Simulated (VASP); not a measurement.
# LaPb3 (Pm-3m) in VASP: a series of runs

The runs below take LaPb3 through electric field gradients, single point, with PBEsol.

Program: VASP 6.6.1. These are calculated values, not measurements. Logs are shortened: lines on timing, memory, paths and dates and some standing lists are left out, and cuts for length are marked.

**1. The cell of the first run**

Symmetry: Pm-3m, No. 221, cubic system. The conventional cell has a = 4.906 Å, b = 4.906 Å, c = 4.906 Å, α = 90.00°, β = 90.00°, γ = 90.00°. Within 4.6 Å of La (site symmetry m-3m) lie 12 Pb at 3.47 Å. Within 4.6 Å of Pb (site symmetry 4/mmm) lie 4 La at 3.47 Å and 8 Pb at 3.47 Å.

**2. Electric field gradients, PBEsol**

File INCAR:

```
SYSTEM = LaPb3
PREC = Accurate
ENCUT = 520
EDIFF = 1E-8
ISMEAR = -1
SIGMA = 0.05
LREAL = .FALSE.
LASPH = .TRUE.
NELM = 60
ALGO = Normal
ISIF = 2
LWAVE = .FALSE.
LCHARG = .FALSE.
GGA = PS
LEFG = .TRUE.
NBANDS = 34
```

File KPOINTS:

```
Automatic mesh
0
G
  7 7 7
  0 0 0
```

File POSCAR:

```
LaPb3
1.0
    4.9060000000      0.0000000000      0.0000000000
    0.0000000000      4.9060000000      0.0000000000
    0.0000000000      0.0000000000      4.9060000000
La Pb
1 3
Direct
    0.0000000000      0.0000000000      0.0000000000
    0.0000000000      0.5000000000      0.5000000000
    0.5000000000      0.0000000000      0.5000000000
    0.5000000000      0.5000000000      0.0000000000
```

Potentials or basis: VASP PAW PBE potentials, release 64 (La, Pb_d).

On the command line:

```bash
$ cat potpaw_PBE.64/La/POTCAR potpaw_PBE.64/Pb_d/POTCAR > POTCAR
$ mpirun -np 1 vasp_std > vasp.out
```

OUTCAR:

```text
SYSTEM = LaPb3
   PREC = Accurate
   ENCUT = 520
   EDIFF = 1E-8
   ISMEAR = -1
   LREAL = .FALSE.
   LASPH = .TRUE.
   NELM = 60
   ISIF = 2
   GGA = PS

 ion  position               nearest neighbor table
   1  0.000  0.000  0.000-   2 3.47   3 3.47   4 3.47   2 3.47   3 3.47   2 3.47   4 3.47   2 3.47
                             3 3.47   4 3.47   3 3.47   4 3.47
   2  0.000  0.500  0.500-   1 3.47   3 3.47   4 3.47   1 3.47   4 3.47   1 3.47   3 3.47   1 3.47
                             3 3.47   4 3.47   4 3.47   3 3.47
   3  0.500  0.000  0.500-   1 3.47   2 3.47   4 3.47   1 3.47   4 3.47   2 3.47   4 3.47   4 3.47
                             1 3.47   2 3.47   1 3.47   2 3.47
   4  0.500  0.500  0.000-   1 3.47   2 3.47   3 3.47   2 3.47   3 3.47   1 3.47   3 3.47   3 3.47
                             1 3.47   2 3.47   2 3.47   1 3.47

  LATTYP: Found a simple cubic cell.
 ALAT       =     4.9060000000

  Lattice vectors:

 A1 = (   4.9060000000,   0.0000000000,   0.0000000000)
 A2 = (   0.0000000000,   4.9060000000,   0.0000000000)
 A3 = (   0.0000000000,   0.0000000000,   4.9060000000)

Analysis of symmetry for initial positions (statically):
=====================================================================
 Subroutine PRICEL returns:
 Original cell was already a primitive cell.

 Routine SETGRP: Setting up the symmetry group for a
 simple cubic supercell.

 Subroutine GETGRP returns: Found 48 space group operations
 (whereof 48 operations were pure point group operations)
 out of a pool of 48 trial point group operations.

The static configuration has the point symmetry O_h .

Analysis of symmetry for dynamics (positions and initial velocities):
=====================================================================
 Subroutine PRICEL returns:
 Original cell was already a primitive cell.

 Routine SETGRP: Setting up the symmetry group for a
 simple cubic supercell.

 Subroutine GETGRP returns: Found 48 space group operations
 (whereof 48 operations were pure point group operations)
 out of a pool of 48 trial point group operations.

The dynamic configuration has the point symmetry O_h .

 Subroutine INISYM returns: Found 48 space group operations
 (whereof 48 operations are pure point group operations),
 and found     1 'primitive' translations

----------------------------------------------------------------------------------------

                                     Primitive cell

  volume of cell :     118.0817

  direct lattice vectors                    reciprocal lattice vectors
     4.906000000  0.000000000  0.000000000     0.203832042  0.000000000  0.000000000
     0.000000000  4.906000000  0.000000000     0.000000000  0.203832042  0.000000000
     0.000000000  0.000000000  4.906000000     0.000000000  0.000000000  0.203832042

  length of vectors
     4.906000000  4.906000000  4.906000000     0.203832042  0.203832042  0.203832042

  position of ions in fractional coordinates (direct lattice)
     0.000000000  0.000000000  0.000000000
     0.000000000  0.500000000  0.500000000
     0.500000000  0.000000000  0.500000000
     0.500000000  0.500000000  0.000000000

  ion indices of the primitive-cell ions
   primitive index   ion index
                 1           1
                 2           2
                 3           3
                 4           4

----------------------------------------------------------------------------------------

 KPOINTS: Automatic mesh

Automatic generation of k-mesh.
 Grid dimensions read from file:
 generate k-points for:    7    7    7

 Generating k-lattice:

  Cartesian coordinates                     Fractional coordinates (reciprocal lattice)
     0.029118863  0.000000000  0.000000000     0.142857143  0.000000000  0.000000000
     0.000000000  0.029118863  0.000000000     0.000000000  0.142857143  0.000000000
     0.000000000  0.000000000  0.029118863     0.000000000  0.000000000  0.142857143

  Length of vectors
     0.029118863  0.029118863  0.029118863

  Shift w.r.t. Gamma in fractional coordinates (k-lattice)
     0.000000000  0.000000000  0.000000000

 Subroutine IBZKPT returns following result:
 ===========================================

 Found     20 irreducible k-points:

 Following reciprocal coordinates:
            Coordinates               Weight
  0.000000  0.000000  0.000000      1.000000
  0.142857  0.000000  0.000000      6.000000
  0.285714  0.000000  0.000000      6.000000
  0.428571  0.000000  0.000000      6.000000
  0.142857  0.142857  0.000000     12.000000
  0.285714  0.142857  0.000000     24.000000
[... 12 lines left out ...]
  0.428571  0.428571  0.285714     24.000000
  0.428571  0.428571  0.428571      8.000000
   k-points           NKPTS =     20   k-points in BZ     NKDIM =     20   number of bands    NBANDS=     34
   number of dos      NEDOS =    301   number of ions     NIONS =      4
   total plane-waves  NPLWV =  46656
   dimension x,y,z NGX =    36 NGY =   36 NGZ =   36
   dimension x,y,z NGXF=    72 NGYF=   72 NGZF=   72
   ions per type =               1   3
   NGX,Y,Z   is equivalent  to a cutoff of  12.20, 12.20, 12.20 a.u.
   NGXF,Y,Z  is equivalent  to a cutoff of  24.40, 24.40, 24.40 a.u.
 SYSTEM =  LaPb3
   PREC   = accura    normal or accurate (medium, high low for compatibility)
   ISTART =      0    job   : 0-new  1-cont  2-samecut
   ICHARG =      2    charge: 1-file 2-atom 10-const
   ISPIN  =      1    spin polarized calculation?
   LNONCOLLINEAR =      F non collinear calculations
   LSORBIT =      F    spin-orbit coupling
   LASPH  =      T    aspherical Exc in radial PAW
   ENCUT  =  520.0 eV  38.22 Ry    6.18 a.u.   9.12  9.12  9.12*2*pi/ulx,y,z
   NELM   =     60;   NELMIN=  2; NELMDL= -5     # of ELM steps
   EDIFF  = 0.1E-07   stopping-criterion for ELM
   LREAL  =      F    real-space projection
   EDIFFG = 0.1E-06   stopping-criterion for IOM
   NSW    =      0    number of steps for IOM
   IBRION =     -1    ionic relax: 0-MD 1-quasi-New 2-CG
   NFREE  =      0    steps in history (QN), initial steepest desc. (CG)
   ISIF   =      2    stress and relaxation
   ISYM   =      2    0-nonsym 1-usesym 2-fastsym
   POTIM  = 0.5000    time-step for ionic-motion
   TEBEG  =    0.0;   TEEND  =   0.0 temperature during run
   PSTRESS=    0.0 pullay stress
   NELECT =      53.0000    total number of electrons
   NUPDOWN=      -1.0000    fix difference up-down
   EMIN   =  10.00;   EMAX   =-10.00  energy-range for DOS
   EFERMI =   0.00;   METHOD = LEGACY
   ISMEAR =    -1;   SIGMA  =   0.05  broadening in eV -4-tet -1-fermi 0-gaus
   EFERMI_NEDOS =   21; number of points for ismear=-14 and -15
   IALGO  =     38    algorithm
   IMIX   =      4    mixing-type and parameters
     AMIX     =   0.40;   BMIX     =  1.00
     AMIX_MAG =   1.60;   BMIX_MAG =  1.00
  volume/ion in A,a.u.               =      29.52       199.21
  Fermi-wavevector in a.u.,A,eV,Ry     =   1.253447  2.368671 21.376507  1.571129
  Thomas-Fermi vector in A             =   2.387299
   LORBIT       =      0    0 simple, 1 ext, 2 COOP (PROOUT), +10 PAW based schemes
   GGA     = PS    functional components
   LHFCALC =     F    Hartree Fock is set to
   AEXX    =    0.0000 exact exchange contribution
   IVDW    =     0    specifies the selected vdW correction
   LEPSILON=     F    determine dielectric tensor
   LRPA    =     F    only Hartree local field effects (RPA)
 non-spin polarized calculation
  energy-cutoff  :      520.00
  volume of cell :      118.08
 maximum number of plane-waves:      3191
   NGX = 19   NGY = 19   NGZ = 19

 number of electron      52.9999990 magnetization

 Free energy of the ion-electron system (eV)
  ---------------------------------------------------
  ext. energy  EPLUGINS =         0.00000000
  ---------------------------------------------------
  free energy    TOTEN  =       -19.30562811 eV

  energy without entropy =      -19.29381679  energy(sigma->0) =      -19.29972245

 E-fermi :   8.1694     XC(G=0): -10.5250

 val. band max:        8.1188051400   @ k =   0.2857   0.2857   0.1429
 cond. band min:       8.2645525449   @ k =   0.4286   0.0000   0.0000
 fundamental gap:      0.1457474049
 Fermi energy:         8.1694196471

 k-point     1 :       0.0000    0.0000    0.0000
  band No.  band energies     occupation
      1     -24.8290      2.00000
      2      -8.8131      2.00000
      3      -8.8131      2.00000
      4      -8.8131      2.00000
      5      -8.7977      2.00000
      6      -8.6509      2.00000
[... 26 lines left out ...]
     33       9.9616      0.00000
     34      10.0561      0.00000

 k-point     2 :       0.1429    0.0000    0.0000
  band No.  band energies     occupation
      1     -24.8283      2.00000
      2      -8.8350      2.00000
      3      -8.8267      2.00000
      4      -8.8267      2.00000
      5      -8.8093      2.00000
      6      -8.6893      2.00000
[... 26 lines left out ...]
     33       9.9722      0.00000
     34      10.0009      0.00000

 k-point     3 :       0.2857    0.0000    0.0000
  band No.  band energies     occupation
      1     -24.8269      2.00000
      2      -8.9352      2.00000
      3      -8.8982      2.00000
      4      -8.8982      2.00000
      5      -8.8004      2.00000
      6      -8.6839      2.00000
[... 26 lines left out ...]
     33      10.0142      0.00000
     34      10.0996      0.00000
[... 556 lines left out ...]
 k-point    19 :       0.4286    0.4286    0.2857
  band No.  band energies     occupation
      1     -24.8223      2.00000
      2      -8.9638      2.00000
      3      -8.7966      2.00000
      4      -8.7801      2.00000
      5      -8.7144      2.00000
      6      -8.6901      2.00000
[... 26 lines left out ...]
     33      10.0416      0.00000
     34      10.4567      0.00000

 k-point    20 :       0.4286    0.4286    0.4286
  band No.  band energies     occupation
      1     -24.8217      2.00000
      2      -8.8407      2.00000
      3      -8.7209      2.00000
      4      -8.7112      2.00000
      5      -8.7112      2.00000
      6      -8.7009      2.00000
[... 26 lines left out ...]
     33      10.0626      0.00000
     34      10.8636      0.00000

------------------------ aborting loop because EDIFF is reached ----------------------------------------

  FORCE on cell =-STRESS in cart. coord.  units (eV):
  Direction    XX          YY          ZZ          XY          YZ          ZX
  --------------------------------------------------------------------------------------
  -------------------------------------------------------------------------------------
  Total       -0.6703046     -0.6703046     -0.6703046     -0.0000000     -0.0000000     -0.0000000
  in kB       -9.0949460     -9.0949460     -9.0949460     -0.0000000     -0.0000000     -0.0000000
  external PRESSURE =      -9.0949460 kB  Pullay stress =       0.0000000 kB

 VOLUME and BASIS-vectors are now :
 -----------------------------------------------------------------------------
  energy-cutoff  :      520.00
  volume of cell :      118.08
      direct lattice vectors                 reciprocal lattice vectors
     4.906000000  0.000000000  0.000000000     0.203832042  0.000000000  0.000000000
     0.000000000  4.906000000  0.000000000     0.000000000  0.203832042  0.000000000
     0.000000000  0.000000000  4.906000000     0.000000000  0.000000000  0.203832042

 POSITION                                       TOTAL-FORCE (eV/Angst)
 -----------------------------------------------------------------------------------
      0.00000      0.00000      0.00000         0.000000      0.000000      0.000000
      0.00000      2.45300      2.45300         0.000000      0.000000      0.000000
      2.45300      0.00000      2.45300         0.000000      0.000000      0.000000
      2.45300      2.45300      0.00000         0.000000      0.000000      0.000000
 -----------------------------------------------------------------------------------
    total drift:                                0.000000      0.000000      0.000000

  FREE ENERGIE OF THE ION-ELECTRON SYSTEM (eV)
  ---------------------------------------------------
  free  energy   TOTEN  =       -19.3056281136 eV

  energy  without entropy=      -19.2938167902  energy(sigma->0) =      -19.29972245

 Electric field gradients (V/A^2)
---------------------------------------------------------------------
 ion       V_xx      V_yy      V_zz      V_xy      V_xz      V_yz
---------------------------------------------------------------------
   1      -0.000    -0.000     0.000     0.000    -0.000     0.000
   2     340.786  -170.393  -170.393    -0.000    -0.000    -0.000
   3    -170.393   340.786  -170.393    -0.000    -0.000    -0.000
   4    -170.393  -170.393   340.786     0.000    -0.000    -0.000
---------------------------------------------------------------------

 Electric field gradients after diagonalization (V/A^2)
 (convention: |V_zz| > |V_xx| > |V_yy|)
----------------------------------------------------------------------
 ion       V_xx      V_yy      V_zz     asymmetry (V_yy - V_xx)/ V_zz
----------------------------------------------------------------------
   1      -0.000    -0.000     0.000       0.399
   2    -170.393  -170.393   340.786       0.000
   3    -170.393  -170.393   340.786       0.000
   4    -170.393  -170.393   340.786       0.000
----------------------------------------------------------------------

           NMR quadrupolar parameters

 Cq : quadrupolar parameter    Cq=e*Q*V_zz/h
 eta: asymmetry parameters     (V_yy - V_xx)/ V_zz
 Q  : nuclear electric quadrupole moment in mb (millibarn)
----------------------------------------------------------------------
 ion       Cq(MHz)       eta       Q (mb)
----------------------------------------------------------------------
   1       0.000       0.399       1.000
   2       0.824       0.000       1.000
   3       0.824       0.000       1.000
   4       0.824       0.000       1.000
----------------------------------------------------------------------
```

It took 64 s on 1 thread of Intel Xeon Platinum 8488C (Sapphire Rapids), shared host; peak memory 0.25 GiB.

What came out:

- Free energy: -19.3056 eV
- Pressure: -0.9 GPa
- Band gap on the k mesh: zero (an odd number of electrons rules out a gap without spin polarisation)
- Largest electric field gradient by atom: La -0.0; Pb +340.8 V/Å²

Levels at points of the mesh, in eV from the Fermi level:
```
           k point  band 23  band 24  band 25  band 26  band 27  band 28  band 29  band 30
(0.00, 0.00, 0.00)    -2.38    -2.38    -2.38     0.82     0.82     0.82     1.52     1.52
```

Electric field gradients, principal values (V/Å²):
| atom | least | middle | greatest (by size) |
| --- | --- | --- | --- |
| 1 La | 0.000 | 0.000 | 0.000 |
| 2 Pb | -170.393 | -170.393 | 340.786 |
| 3 Pb | -170.393 | -170.393 | 340.786 |
| 4 Pb | -170.393 | -170.393 | 340.786 |

Caveat: without QUAD_EFG the Cq values of the log hold for a quadrupole moment of 1 mb, not for the nuclei; the PAW data sets were made with another functional, which shifts forces and pressure a little; spin-orbit coupling is left out, which moves the levels of the heavy elements.

(Continued in part 2 of 2.)

The gap in the log of VASP goes by the Fermi energy; the results here count the filled bands.